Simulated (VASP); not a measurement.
# TiRh (Pm-3m) in VASP: single point with PBEsol

Aim: the single point of TiRh with PBEsol.

Program: VASP 6.6.1. These are calculated values, not measurements. Logs are shortened: lines on timing, memory, paths and dates and some standing lists are left out, and cuts for length are marked.

### Step 1. The cell of the first run

Symmetry: Pm-3m, No. 221, cubic system. Conventional cell: a = 3.115 Å, b = 3.115 Å, c = 3.115 Å, α = 90.00°, β = 90.00°, γ = 90.00°. Ti (site symmetry m-3m) has 8 Rh at 2.70 Å and 6 Ti at 3.12 Å within 3.6 Å. Rh (site symmetry m-3m) has 8 Ti at 2.70 Å and 6 Rh at 3.12 Å within 3.6 Å.

### Step 2. Single point, PBEsol

Input file INCAR:

```
SYSTEM = TiRh
  ALGO = Normal
  EDIFF = 1E-6
  ENCUT = 500
  GGA = PS
  GGA_COMPAT = .False.
  ISIF = 2
  ISMEAR = -1
  LASPH = .True.
  LCHARG = .False.
  LREAL = .False.
  LWAVE = .False.
  NBANDS = 20
  NELM = 120
  PREC = Accurate
  SIGMA = 0.05
```

Input file KPOINTS:

```
k-points
0
Gamma
  9 9 9
  0 0 0
```

Input file POSCAR:

```
TiRh
1.0
    3.1152000000      0.0000000000      0.0000000000
    0.0000000000      3.1152000000      0.0000000000
    0.0000000000      0.0000000000      3.1152000000
Ti Rh
1 1
Direct
    0.5000000000      0.5000000000      0.5000000000
    0.0000000000      0.0000000000      0.0000000000
```

Potentials or basis: VASP PAW PBE potentials, release 64 (Ti_sv, Rh_pv).

Launch:

```sh
> cat potpaw_PBE.64/Ti_sv/POTCAR potpaw_PBE.64/Rh_pv/POTCAR > POTCAR
> mpirun -np 1 vasp_std > vasp.out
```

OUTCAR:

```text
SYSTEM = TiRh
   EDIFF = 1E-6
   ENCUT = 500
   GGA = PS
   ISIF = 2
   ISMEAR = -1
   LASPH = .True.
   LREAL = .False.
   NELM = 120
   PREC = Accurate

 ion  position               nearest neighbor table
   1  0.500  0.500  0.500-   2 2.70   2 2.70   2 2.70   2 2.70   2 2.70   2 2.70   2 2.70   2 2.70

   2  0.000  0.000  0.000-   1 2.70   1 2.70   1 2.70   1 2.70   1 2.70   1 2.70   1 2.70   1 2.70

  LATTYP: Found a simple cubic cell.
 ALAT       =     3.1152000000

  Lattice vectors:

 A1 = (   3.1152000000,   0.0000000000,   0.0000000000)
 A2 = (   0.0000000000,   3.1152000000,   0.0000000000)
 A3 = (   0.0000000000,   0.0000000000,   3.1152000000)

Analysis of symmetry for initial positions (statically):
=====================================================================
 Subroutine PRICEL returns:
 Original cell was already a primitive cell.

 Routine SETGRP: Setting up the symmetry group for a
 simple cubic supercell.

 Subroutine GETGRP returns: Found 48 space group operations
 (whereof 48 operations were pure point group operations)
 out of a pool of 48 trial point group operations.

The static configuration has the point symmetry O_h .

Analysis of symmetry for dynamics (positions and initial velocities):
=====================================================================
 Subroutine PRICEL returns:
 Original cell was already a primitive cell.

 Routine SETGRP: Setting up the symmetry group for a
 simple cubic supercell.

 Subroutine GETGRP returns: Found 48 space group operations
 (whereof 48 operations were pure point group operations)
 out of a pool of 48 trial point group operations.

The dynamic configuration has the point symmetry O_h .

 Subroutine INISYM returns: Found 48 space group operations
 (whereof 48 operations are pure point group operations),
 and found     1 'primitive' translations

----------------------------------------------------------------------------------------

                                     Primitive cell

  volume of cell :      30.2314

  direct lattice vectors                    reciprocal lattice vectors
     3.115200000  0.000000000  0.000000000     0.321006677  0.000000000  0.000000000
     0.000000000  3.115200000  0.000000000     0.000000000  0.321006677  0.000000000
     0.000000000  0.000000000  3.115200000     0.000000000  0.000000000  0.321006677

  length of vectors
[... 78 lines left out ...]
   LSORBIT =      F    spin-orbit coupling
   LASPH  =      T    aspherical Exc in radial PAW
   ENCUT  =  500.0 eV  36.75 Ry    6.06 a.u.   5.68  5.68  5.68*2*pi/ulx,y,z
   NELM   =    120;   NELMIN=  2; NELMDL= -5     # of ELM steps
   EDIFF  = 0.1E-05   stopping-criterion for ELM
   LREAL  =      F    real-space projection
   EDIFFG = 0.1E-04   stopping-criterion for IOM
   NSW    =      0    number of steps for IOM
   IBRION =     -1    ionic relax: 0-MD 1-quasi-New 2-CG
   NFREE  =      0    steps in history (QN), initial steepest desc. (CG)
   ISIF   =      2    stress and relaxation
   ISYM   =      2    0-nonsym 1-usesym 2-fastsym
   POTIM  = 0.5000    time-step for ionic-motion
   TEBEG  =    0.0;   TEEND  =   0.0 temperature during run
   PSTRESS=    0.0 pullay stress
   NELECT =      27.0000    total number of electrons
   NUPDOWN=      -1.0000    fix difference up-down
   EMIN   =  10.00;   EMAX   =-10.00  energy-range for DOS
   EFERMI =   0.00;   METHOD = LEGACY
   ISMEAR =    -1;   SIGMA  =   0.05  broadening in eV -4-tet -1-fermi 0-gaus
   EFERMI_NEDOS =   21; number of points for ismear=-14 and -15
   IALGO  =     38    algorithm
   IMIX   =      4    mixing-type and parameters
     AMIX     =   0.40;   BMIX     =  1.00
     AMIX_MAG =   1.60;   BMIX_MAG =  1.00
  volume/ion in A,a.u.               =      15.12       102.01
  Fermi-wavevector in a.u.,A,eV,Ry     =   1.576559  2.979264 33.817789  2.485537
  Thomas-Fermi vector in A             =   2.677374
   LORBIT       =      0    0 simple, 1 ext, 2 COOP (PROOUT), +10 PAW based schemes
   GGA     = PS    functional components
   LHFCALC =     F    Hartree Fock is set to
   AEXX    =    0.0000 exact exchange contribution
   IVDW    =     0    specifies the selected vdW correction
   LEPSILON=     F    determine dielectric tensor
   LRPA    =     F    only Hartree local field effects (RPA)
 non-spin polarized calculation
  energy-cutoff  :      500.00
  volume of cell :       30.23
 maximum number of plane-waves:       784
 NGX is ok and might be reduce to    24
   NGX = 11   NGY = 11   NGZ = 11

 number of electron      27.0000005 magnetization

 Free energy of the ion-electron system (eV)
  ---------------------------------------------------
  ext. energy  EPLUGINS =         0.00000000
  ---------------------------------------------------
  free energy    TOTEN  =       -17.89324961 eV

  energy without entropy =      -17.86394180  energy(sigma->0) =      -17.87859570

 E-fermi :  10.5486     XC(G=0): -12.9676

 val. band max:       10.5006363390   @ k =   0.4444   0.3333   0.2222
 cond. band min:      10.5488657205   @ k =   0.4444   0.3333   0.1111
 fundamental gap:      0.0482293815
 Fermi energy:        10.5486072471

 k-point     1 :       0.0000    0.0000    0.0000
  band No.  band energies     occupation
      1     -46.8466      2.00000
      2     -36.1905      2.00000
      3     -36.1905      2.00000
      4     -36.1905      2.00000
      5     -23.0762      2.00000
      6     -23.0762      2.00000
[... 541 lines left out ...]
     19      14.3614      0.00000
     20      19.4866      0.00000

 [... further k-points ...]

------------------------ aborting loop because EDIFF is reached ----------------------------------------

  FORCE on cell =-STRESS in cart. coord.  units (eV):
  Direction    XX          YY          ZZ          XY          YZ          ZX
  --------------------------------------------------------------------------------------
  -------------------------------------------------------------------------------------
  Total       -1.5095158     -1.5095158     -1.5095158      0.0000000      0.0000000     -0.0000000
  in kB      -80.0000849    -80.0000849    -80.0000849      0.0000000      0.0000000     -0.0000000
  external PRESSURE =     -80.0000849 kB  Pullay stress =       0.0000000 kB

 VOLUME and BASIS-vectors are now :
 -----------------------------------------------------------------------------
  energy-cutoff  :      500.00
  volume of cell :       30.23
      direct lattice vectors                 reciprocal lattice vectors
     3.115200000  0.000000000  0.000000000     0.321006677  0.000000000  0.000000000
     0.000000000  3.115200000  0.000000000     0.000000000  0.321006677  0.000000000
     0.000000000  0.000000000  3.115200000     0.000000000  0.000000000  0.321006677

 POSITION                                       TOTAL-FORCE (eV/Angst)
 -----------------------------------------------------------------------------------
      1.55760      1.55760      1.55760         0.000000      0.000000      0.000000
      0.00000      0.00000      0.00000         0.000000      0.000000      0.000000
 -----------------------------------------------------------------------------------
    total drift:                                0.000000      0.000000     -0.000000

  FREE ENERGIE OF THE ION-ELECTRON SYSTEM (eV)
  ---------------------------------------------------
  free  energy   TOTEN  =       -17.8932496107 eV

  energy  without entropy=      -17.8639417957  energy(sigma->0) =      -17.87859570
```

OSZICAR:

```text
N       E                     dE             d eps       ncg     rms          rms(c)
DAV:   1     0.297560566233E+03    0.29756E+03   -0.14752E+04  1408   0.156E+03
DAV:   2    -0.101508257527E+01   -0.29858E+03   -0.29078E+03  1472   0.471E+02
DAV:   3    -0.197434547209E+02   -0.18728E+02   -0.18472E+02  2324   0.108E+02
DAV:   4    -0.203469554871E+02   -0.60350E+00   -0.60112E+00  1692   0.153E+01
DAV:   5    -0.203684592430E+02   -0.21504E-01   -0.21503E-01  1800   0.230E+00    0.126E+01
DAV:   6    -0.195223473096E+02    0.84611E+00   -0.17824E+01  1472   0.331E+01    0.136E+01
DAV:   7    -0.182134946946E+02    0.13089E+01   -0.16511E+01  1648   0.259E+01    0.435E+00
DAV:   8    -0.178910930702E+02    0.32240E+00   -0.10069E+00  1628   0.829E+00    0.114E+00
DAV:   9    -0.179007582263E+02   -0.96652E-02   -0.12067E-01  1884   0.220E+00    0.935E-01
DAV:  10    -0.178933354315E+02    0.74228E-02   -0.40631E-02  1592   0.163E+00    0.133E-01
DAV:  11    -0.178934955549E+02   -0.16012E-03   -0.63442E-04  1632   0.275E-01    0.138E-01
DAV:  12    -0.178932504965E+02    0.24506E-03   -0.96705E-04  1636   0.211E-01    0.188E-02
DAV:  13    -0.178932511085E+02   -0.61205E-06   -0.12123E-05  1556   0.306E-02    0.966E-03
DAV:  14    -0.178932496137E+02    0.14949E-05   -0.35000E-06  1316   0.121E-02    0.135E-03
DAV:  15    -0.178932496107E+02    0.29891E-08   -0.20253E-07   796   0.459E-03
   1 F= -.17893250E+02 E0= -.17878596E+02  d E =-.293078E-01
```

stdout:

```text
POSCAR found type information on POSCAR TiRh
 POSCAR found :  2 types and       2 ions
 scaLAPACK will be used
 -----------------------------------------------------------------------------
|                                                                             |
|                                                                             |
|     You enforced a specific xc type in the INCAR file but a different       |
|     I HOPE YOU KNOW WHAT YOU ARE DOING!                                     |
|                                                                             |
 -----------------------------------------------------------------------------

 LDA part: xc-table for (Slater+PW92), standard interpolation
 POSCAR, INCAR and KPOINTS ok, starting setup
 FFT: planning ... GRIDC
 FFT: planning ... GRID_SOFT
 FFT: planning ... GRID
 WAVECAR not read
 entering main loop
```

Run time: 13 s. Hardware: 1 thread of Intel Xeon 8481C, shared host; peak memory 0.15 GiB.

What came out:

```yaml
Free_energy: -17.8932 eV
Pressure: -8.0 GPa
Band_gap_on_the_k_mesh: zero (an odd number of electrons rules out a gap without spin polarisation)
```

Levels at points of the mesh, in eV from the Fermi level:
```
           k point  band 10  band 11  band 12  band 13  band 14  band 15  band 16  band 17
(0.00, 0.00, 0.00)    -5.16    -2.35    -2.35    -2.35     0.75     0.75     2.41     2.41
```

Caveat: the cell stands under tension; the PAW data sets were made with another functional, which shifts forces and pressure a little.

The gap in the log of VASP goes by the Fermi energy; the results here count the filled bands.